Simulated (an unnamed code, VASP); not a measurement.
## Cross-check of SO2 between VASP and the unnamed code

Aim: how closely do two programs agree when they are given the same cell, functional and k mesh?

Program: the unnamed code. Level of theory: plane waves, with VASP 6.6.1 beside it; single point at LDA. Results are calculated unless marked as measured.

### Step 1. Set-up

The structure is orthorhombic, space group Aea2 (No. 41). Conventional cell: a = 6.070 Å, b = 5.940 Å, c = 6.140 Å, α = 90.00°, β = 90.00°, γ = 90.00°. Nearest to S lie 2 O at 1.43 Å. O has 1 S at 1.43 Å nearest. Farther neighbours and most contacts between anions are not listed.

### Step 2. The unnamed code: single point, LDA

The unnamed code runs on its default PAW (the set named soft_2) files.

A single point gives forces, pressure and levels at one fixed geometry, so differences don't come from the geometry; what else differs is listed under the comparison.

input.yaml

```yaml
crystal:
  lattice:
    - [6.07, 0.0, 0.0]
    - [0.0, 2.97, 3.07]
    - [0.0, -2.97, 3.07]
  atoms:
    - { symbol: S, position: [0.5, 0.5, 0.5] }
    - { symbol: S, position: [0.0, 0.0, 0.0] }
    - { symbol: O, position: [0.64, 0.468, 0.768] }
    - { symbol: O, position: [0.36, 0.768, 0.468] }
    - { symbol: O, position: [0.86, 0.968, 0.268] }
    - { symbol: O, position: [0.14, 0.268, 0.968] }
hamiltonian:
  xc: lda
  pseudopotentials: { kind: paw }
kpoints:
  mp_grid: { grid: [3, 5, 5] }
scf:
  occupations: { method: gaussian, width: 0.01 }
  n_extra_bands: 5
output:
  forces: true
  stress: true
  eigenvalues: true
  write_density: true
  write_potential: true
  elf: true
  volumetric_format: npy
```

On the command line:

```console
> dft run input.yaml --threads 4 --pin off --max-ram 9216MiB --backend cpu --events-out ev --progress --plain --runs-dir out
```

Numbers of over 12 decimals in the logs are rounded to 6 here.

The program printed:

```text
scf.n_extra_bands = 5 over 18 filled bands (N_el = 36.0): the run solves 23 bands
Engine: dft, x86_64-unknown-linux-gnu
Pseudopotentials: kind: paw
Pseudopotential: S, paw, valence charge 6, recommended cutoff 420 eV (normal), S.paw
Pseudopotential: O, paw, valence charge 6, recommended cutoff 420 eV (normal), O.paw
Functional definition: SPW92
  exchange = slater_x
  correlation = pw_c
Crystal: 6 atoms, lattice volume = 110.691 Å³
Basis set: ecut = 420 eV, 2167 PW (Γ)
Bands: 23, of which v1, the nominal top of the filled ones, is band 18 counted from 1 (17 counted from 0)
Symmetry: 4 space group operations
Space group: Aea2 (ITA 41), of the structure as read, at distance tolerance 4.8e-5 Å
k-points: 18 of 75 (time reversal used)
Non-local potential: S, projectors of the file, l = 0: 2, l = 1: 2, l = 2: 2
Non-local potential: O, projectors of the file, l = 0: 2, l = 1: 2, l = 2: 1
PAW form: soft (Blöchl's): semilocal exchange-correlation on the pseudo side does not see the compensation charge
PAW frozen core: S, regenerated for the run's functional, and the local potential with it (the file was generated under x = pbe(κ = 0.804, μ = 0.219515), c = pbe(β = 0.066725))
PAW frozen core: O, regenerated for the run's functional, and the local potential with it (the file was generated under x = pbe(κ = 0.804, μ = 0.219515), c = pbe(β = 0.066725))
PAW one-centre angular grid: S, 110 points (default); XC on 64 Gauss nodes
PAW one-centre angular grid: O, 110 points (default); XC on 64 Gauss nodes
Initial density: superposition of atomic densities (neutral atoms: chi_scale 0, normalization atom), corrected by the library's trained network
Initial wavefunctions: pseudopotential atomic-orbital guess
Functional: x = slater, c = lda
SCF iter   1: F=—  HF=-3955.582441 eV  |F-HF|=—  |Δ(HF+E_count)|=         —  Δρ=1.34e-2  dr2=1.59e-1  ethr=1.77e-3  ⟨swp⟩=6.7  Hψ=2358  notcnv=0
preconditioner: auto → Resta (q_TF=auto, 2.263 Å⁻¹)  ε∞=3.5  [insulator: Δε(μ)=2.716 eV  Ē_g=13.336 eV  σ=0.010 eV  W_gap=1.00  n_scr=20 (ndim 8)  ℏωp=21.2 eV  f_vac=0.146  D(μ)=0.00/eV (n_scr^D=0)  ε∞_Penn≈3.5]
SCF iter   2: F=—  HF=-3955.542993 eV  |F-HF|=—  |Δ(HF+E_count)|=   3.94e-2  Δρ=5.23e-3  dr2=1.61e-2  ethr=4.42e-4  ⟨swp⟩=2.2  Hψ=848  notcnv=0  defer=18
SCF iter   3: F=—  HF=-3955.539236 eV  |F-HF|=—  |Δ(HF+E_count)|=   3.76e-3  Δρ=2.29e-3  dr2=3.32e-3  ethr=4.47e-5  ⟨swp⟩=2.3  Hψ=711  notcnv=0  defer=18
SCF iter   4: F=—  HF=-3955.538533 eV  |F-HF|=—  |Δ(HF+E_count)|=   7.03e-4  Δρ=3.49e-4  dr2=1.51e-4  ethr=9.22e-6  ⟨swp⟩=2.4  Hψ=720  notcnv=0  defer=18
SCF iter   5: F=—  HF=-3955.538577 eV  |F-HF|=—  |Δ(HF+E_count)|=   4.43e-5  Δρ=1.19e-4  dr2=1.36e-5  ethr=4.20e-7  ⟨swp⟩=2.5  Hψ=718  notcnv=0  defer=18
SCF iter   6: F=—  HF=-3955.538580 eV  |F-HF|=—  |Δ(HF+E_count)|=   2.86e-6  Δρ=3.49e-5  dr2=1.28e-6  ethr=3.78e-8  ⟨swp⟩=2.8  Hψ=667  notcnv=0  defer=18
SCF iter   7: F=-3955.538581 eV  HF=-3955.538581 eV  |F-HF|=2.66e-8  |Δ(HF+E_count)|=   8.87e-7  Δρ=5.69e-6  dr2=3.41e-8  ethr=2.78e-10  ⟨swp⟩=12.8  Hψ=3295  notcnv=0
SCF 1 converged in 7 iterations: F = -3955.538581 eV  dr2 = 3.41e-8
  greatest PAW one-centre occupation: 0.880 electrons in one spin orbital (limit 2), on the O atom at site 5 (counted from 0), in its partial waves of l = 0
SCF converged after 7 iterations
Free energy (F): -3955.538581 eV
Harris-Foulkes:  -3955.538581 eV  (|F-HF|=2.66e-8)
Internal energy: -3955.538581 eV  (E = F + TS)
E sigma→0 (E₀):  -3955.538581 eV
Fermi energy:    1.131464 eV
--- Per-component energies (eV) ---
  E_band       = -277.357755
  E_kinetic    = 913.578656
  E_local      = -2477.584756  (includes V_loc(G=0)·N_el)
  E_nonlocal   = 261.030273
  E_hartree    = 862.921056
  E_xc         = -475.860604
  E_vxc        = -539.855940  (∫ρ·V_xc dr)
  E_paw        = -1727.542189  (= ΣΔE_a)
  E_vpaw       = -160.378733  (= ΣTr[D̂ρ^β])
  E_aug_tail   = 0.009872  (compensation charges beyond the density's cutoff)
  E_ewald      = -1312.784970
  E_core_change = 0.694081  (= ΣΔE_core)
  E_smearing   = -0.000000  (= −TS)
  E_closure    = -0.000000  (closes the sum)
  Σ components = -3955.538581   (vs F -3955.538581, Δ=0.00e0)
--- Forces (eV/Å), atoms counted from 1 ---
  atom   1  S      0.00000000    -0.00000000    -1.37016284
  atom   2  S      0.00000000    -0.00000000    -1.37016284
  atom   3  O      0.49531643    -0.52277076     0.68508421
  atom   4  O     -0.49531643     0.52277076     0.68508421
  atom   5  O     -0.49531643    -0.52277076     0.68508421
  atom   6  O      0.49531643     0.52277076     0.68508421
  max |Σ_I F_I| component: 1.11e-5 eV/Å
--- Stress (GPa, compression-positive) ---
        0.852006      -0.000000       0.000000
       -0.000000       1.075096      -0.000000
        0.000000      -0.000000       1.665071
  P = ⅓ Tr σ = 1.1974 GPa (11.974 kbar)
--- Band table (eV; the first three rows and the last of 18) ---
  k-point 0: bands = [... 14 lower, -1.8176, -1.5738, -1.4248, -0.8406, 2.5196, 2.8991, 6.5729, 7.8917, ... 1 higher]
  k-point 1: bands = [... 14 lower, -1.8142, -1.6746, -1.1613, -0.7884, 2.6587, 2.9290, 6.6726, 7.9179, ... 1 higher]
  k-point 2: bands = [... 14 lower, -1.7886, -1.7372, -0.8300, -0.7211, 2.9494, 3.0246, 6.9891, 7.5410, ... 1 higher]
  k-point 17: bands = [... 14 lower, -1.7024, -1.5448, -0.4675, -0.3510, 3.1917, 3.3020, 6.4934, 7.6383, ... 1 higher]
```

Run time: 1.4 s. Hardware: 4 threads of AMD EPYC 7B13 (Zen 3), shared host; peak memory 0.42 GiB; 5 s of CPU time.

The run ends at a pressure of 1.20 GPa, with forces up to 1.4 eV/Å.

### Step 3. VASP: single point, LDA

The same cell, functional (in two slightly different forms), mesh and smearing now go to VASP, with its own data sets and cutoff.

Lines of VASP's logs that name or quote its potential files are left out.

INCAR

```
SYSTEM = SO2
PREC = Accurate
ENCUT = 520
EDIFF = 1E-07
NELM = 100
ISMEAR = 0
SIGMA = 0.01
LREAL = .FALSE.
ALGO = Normal
GGA = CA
NBANDS = 24
LORBIT = 11
LWAVE = .FALSE.
LCHARG = .FALSE.
KPAR = 2
```

POSCAR

```
SO2
1.0
    6.0700000000      0.0000000000      0.0000000000
    0.0000000000      2.9700000000      3.0700000000
    0.0000000000     -2.9700000000      3.0700000000
S O
2 4
Direct
    0.5000000000      0.5000000000      0.5000000000
    0.0000000000      0.0000000000      0.0000000000
    0.6400000000      0.4680000000      0.7680000000
    0.3600000000      0.7680000000      0.4680000000
    0.8600000000      0.9680000000      0.2680000000
    0.1400000000      0.2680000000      0.9680000000
```

KPOINTS

```
Automatic mesh
0
Gamma
3 5 5
0 0 0
```

The projector-augmented-wave data sets are S and O (PBE family, release 64).

On the command line:

```console
> mpirun -np 2 vasp_std
```

The program printed:

```text
[banner, memory and clock lines left out]
running    2 mpi-ranks, on    1 nodes
 distrk:  each k-point on    1 cores,    2 groups
 distr:  one band on    1 cores,    1 groups

 POSCAR found type information on POSCAR S O
 POSCAR found :  2 types and       6 ions
|                                                                             |
|               ----> ADVICE to this user running VASP <----                  |
|                                                                             |
|     You enforced a specific xc type in the INCAR file but a different       |
|     [... a line on the potential file left out ...]
|     I HOPE YOU KNOW WHAT YOU ARE DOING!                                     |
|                                                                             |

 LDA part: xc-table for (Slater(with rela. corr.)+CA(PZ))
 , standard interpolation
 POSCAR, INCAR and KPOINTS ok, starting setup
 FFT: planning ... GRIDC
 FFT: planning ... GRID_SOFT
 FFT: planning ... GRID
 WAVECAR not read
 entering main loop
       N       E                     dE             d eps       ncg     rms          rms(c)
DAV:   1     0.235091361328E+03    0.23509E+03   -0.18142E+04   864   0.132E+03
DAV:   2    -0.259676000998E+02   -0.26106E+03   -0.25533E+03  1080   0.294E+02
DAV:   3    -0.427605630777E+02   -0.16793E+02   -0.16708E+02  1128   0.832E+01
DAV:   4    -0.429307109854E+02   -0.17015E+00   -0.16991E+00  1064   0.923E+00
DAV:   5    -0.429338032454E+02   -0.30923E-02   -0.30918E-02  1120   0.117E+00    0.529E+01
DAV:   6    -0.379742288713E+02    0.49596E+01   -0.20758E+01   928   0.328E+01    0.275E+01
DAV:   7    -0.378725775599E+02    0.10165E+00   -0.21778E+00  1040   0.109E+01    0.120E+01
DAV:   8    -0.378278302840E+02    0.44747E-01   -0.11456E-01  1104   0.257E+00    0.979E-01
DAV:   9    -0.378209780060E+02    0.68523E-02   -0.39140E-02  1120   0.141E+00    0.474E-01
DAV:  10    -0.378207257015E+02    0.25230E-03   -0.28388E-03  1056   0.446E-01    0.142E-01
DAV:  11    -0.378206508322E+02    0.74869E-04   -0.17893E-04  1112   0.117E-01    0.239E-02
DAV:  12    -0.378206498468E+02    0.98545E-06   -0.48652E-05  1136   0.410E-02    0.149E-02
DAV:  13    -0.378206487190E+02    0.11278E-05   -0.43563E-06  1096   0.160E-02    0.560E-03
DAV:  14    -0.378206487782E+02   -0.59214E-07   -0.10324E-06  1080   0.637E-03    0.146E-03
DAV:  15    -0.378206487743E+02    0.38390E-08   -0.21564E-08   624   0.118E-03
   1 F= -.37820649E+02 E0= -.37820649E+02  d E =-.223913E-37
```

OUTCAR, selected parts (step 3):

```text
ion  position               nearest neighbor table
   1  0.500  0.500  0.500-   3 1.43   4 1.43
   2  0.000  0.000  0.000-   5 1.43   6 1.43
   3  0.640  0.468  0.768-   1 1.43
   4  0.360  0.768  0.468-   1 1.43
   5  0.860  0.968  0.268-   2 1.43
   6  0.140  0.268  0.968-   2 1.43

  LATTYP: Found a base centered orthorhombic cell.
 ALAT       =     5.9400000000
 B/A-ratio  =     1.0336700337
 C/A-ratio  =     1.0218855219

 Subroutine GETGRP returns: Found  4 space group operations
 (whereof  2 operations were pure point group operations)

The static configuration has the point symmetry C_2 .
 The point group associated with its full space group is C_2v.

 Found     18 irreducible k-points:

   k-points           NKPTS =     18   k-points in BZ     NKDIM =     18   number of bands    NBANDS=     24

   dimension x,y,z NGX =    48 NGY =   32 NGZ =   32
   dimension x,y,z NGXF=    96 NGYF=   64 NGZF=   64

   ENCUT  =  520.0 eV  38.22 Ry    6.18 a.u.  11.29  7.94  7.94*2*pi/ulx,y,z

   NELECT =      36.0000    total number of electrons

 k-points in reciprocal lattice and weights: Automatic mesh
   0.00000000  0.00000000  0.00000000       0.013
   0.33333333  0.00000000  0.00000000       0.027
   0.00000000  0.20000000  0.00000000       0.053
   0.33333333  0.20000000  0.00000000       0.107
   0.00000000  0.40000000 -0.00000000       0.053
   0.33333333  0.40000000 -0.00000000       0.107
   0.00000000  0.20000000  0.20000000       0.027
   0.33333333  0.20000000  0.20000000       0.053
   0.00000000  0.40000000  0.20000000       0.053
[...]
0.00000000 -0.40000000  0.40000000       0.027
   0.33333333 -0.40000000  0.40000000       0.053

 average (electrostatic) potential at core
       1 -94.0142       2 -94.0142       3 -75.6706       4 -75.6706       5 -75.6706
       6 -75.6706

 E-fermi :  -1.4670

 k-point     1 :       0.0000    0.0000    0.0000
  band No.  band energies     occupation
    ...
     14      -3.3421      2.00000
     15      -3.0735      2.00000
     16      -2.8345      2.00000
     17      -2.7065      2.00000
     18      -2.1321      2.00000
     19       1.2028      0.00000
     20       1.5855      0.00000
     21       5.3054      0.00000
     22       6.6484      0.00000
     23       7.3260      0.00000
    ...

 k-point     2 :       0.3333    0.0000    0.0000
  band No.  band energies     occupation
    ...
     14      -3.5255      2.00000
     15      -3.3014      2.00000
     16      -3.0999      2.00000
     17      -2.3765      2.00000
     18      -2.1494      2.00000
     19       1.2732      0.00000
     20       1.4719      0.00000
     21       5.8725      0.00000
     22       6.6351      0.00000
     23       7.1642      0.00000
    ...

 k-point     3 :       0.0000    0.2000    0.0000
  band No.  band energies     occupation
    ...
     14      -3.3848      2.00000
     15      -3.0712      2.00000
     16      -2.9397      2.00000
     17      -2.4418      2.00000
     18      -2.0808      2.00000
     19       1.3424      0.00000
     20       1.6154      0.00000
     21       5.4097      0.00000
     22       6.6829      0.00000
     23       7.0060      0.00000
    ...

  Total        0.1761313      0.3078229      0.9631153      0.0000000      0.0000000      0.0000000
  in kB        2.5493740      4.4555160     13.9404044      0.0000000      0.0000000      0.0000000
  external PRESSURE =       6.9817648 kB  Pullay stress =       0.0000000 kB

  energy-cutoff  :      520.00
  volume of cell :      110.69
      direct lattice vectors                 reciprocal lattice vectors
     6.070000000  0.000000000  0.000000000     0.164744646  0.000000000  0.000000000
     0.000000000  2.970000000  3.070000000     0.000000000  0.168350168  0.162866450
     0.000000000 -2.970000000  3.070000000     0.000000000 -0.168350168  0.162866450

 POSITION                                       TOTAL-FORCE (eV/Angst)
 -----------------------------------------------------------------------------------
      3.03500      0.00000      3.07000         0.000000      0.000000     -1.373432
      0.00000      0.00000      0.00000         0.000000      0.000000     -1.373432
      3.88480     -0.89100      3.79452         0.434061     -0.459761      0.686716
      2.18520      0.89100      3.79452        -0.434061      0.459761      0.686716
      5.22020      2.07900      3.79452        -0.434061     -0.459761      0.686716
      0.84980     -2.07900      3.79452         0.434061      0.459761      0.686716
 -----------------------------------------------------------------------------------
    total drift:                                0.000000      0.000001      0.000425

  FREE ENERGIE OF THE ION-ELECTRON SYSTEM (eV)
  ---------------------------------------------------
  free  energy   TOTEN  =       -37.8206487743 eV

  energy  without entropy=      -37.8206487743  energy(sigma->0) =      -37.82064877

 total charge
# of ion       s       p       d       tot
------------------------------------------
    1        1.376   2.207   0.000   3.583
    2        1.376   2.207   0.000   3.583
    3        1.597   3.488   0.000   5.085
    4        1.597   3.488   0.000   5.085
    5        1.597   3.488   0.000   5.085
    6        1.597   3.488   0.000   5.085
--------------------------------------------------
tot          9.138  18.367   0.000  27.505

[... 3 further parts left out ...]
```

The run ends at a pressure of 0.70 GPa, with forces up to 1.4 eV/Å.

### Step 4. Side by side

Known differences besides the PAW data sets themselves: the two LDA forms differ slightly; the cutoff is 420 eV in the unnamed code and 520 eV in VASP; the unnamed code makes its cores anew for this functional, VASP keeps those of its PBE data sets. Total energies have different zeros and are not compared.

The two programs side by side:

```tsv
quantity	unnamed code	VASP	difference
pressure (GPa)	1.20	0.70	+0.50
gap on the k mesh (eV)	2.776	2.758	+0.018
```

Forces (eV/Å; atoms numbered as in POSCAR):

```tsv
atom	unnamed code x, y, z	VASP x, y, z
S1	0.000, 0.000, -1.370	0.000, 0.000, -1.373
S2	0.000, 0.000, -1.370	0.000, 0.000, -1.373
O3	0.495, -0.523, 0.685	0.434, -0.460, 0.687
O4	-0.495, 0.523, 0.685	-0.434, 0.460, 0.687
O5	-0.495, -0.523, 0.685	-0.434, -0.460, 0.687
O6	0.495, 0.523, 0.685	0.434, 0.460, 0.687
```

The forces differ by 41 meV/Å r.m.s., which is 6.5 % of the r.m.s. force of 0.64 eV/Å (both taken over all components). The unnamed code's pressure holds a Pulay correction of 0.60 GPa; VASP's holds none.

### Step 5. Looking for the cause

The difference is large enough to ask for its cause, so further runs change the set-up of one program at a time, as the table lists.

```tsv
run	r.m.s. force difference (% of the r.m.s. force)
as above	6.5
cores kept as stored, as VASP does, whose cores stay as stored	9.3
The unnamed code's larger PAW set (cutoff 900 eV)	7.4
norm-conserving potentials (cutoff 1143 eV)	21
```

Wall times of the further runs, in the table's order: the unnamed code 1.1 s, the unnamed code 3.6 s and the unnamed code 3.4 s, on 4 threads of AMD EPYC 7B13 (Zen 3), shared host.

### Step 6. Outcome

```json
{"r.m.s. force difference (single point, LDA)": "6.5 % of the r.m.s. force"}
```

What this shows: The r.m.s. force difference is 6.5 % of the r.m.s. force (single point, LDA), beyond the 3 % picked in this series as the mark of a large difference. For single point, LDA: no further run halves the r.m.s. force difference (one raises it to 21 % of the r.m.s. force); only the unnamed code's side was varied. 1 further run on this material is not shown. Differences of this kind measure data sets and numerical settings, not the functional's error against experiment.

[Lines on the potential files, build, host, timing and source positions are cut from VASP's logs without a mark.]

[Logs are printed without paths, hosts, clocks, repeated set-up lines and the standing remarks that a program may print on its own settings, such as how far it seeks lower states.]

[Hosts, paths, dates, database ids (printed as entryN), source tags and the programs' standing remarks are cut or masked in the printed files.]
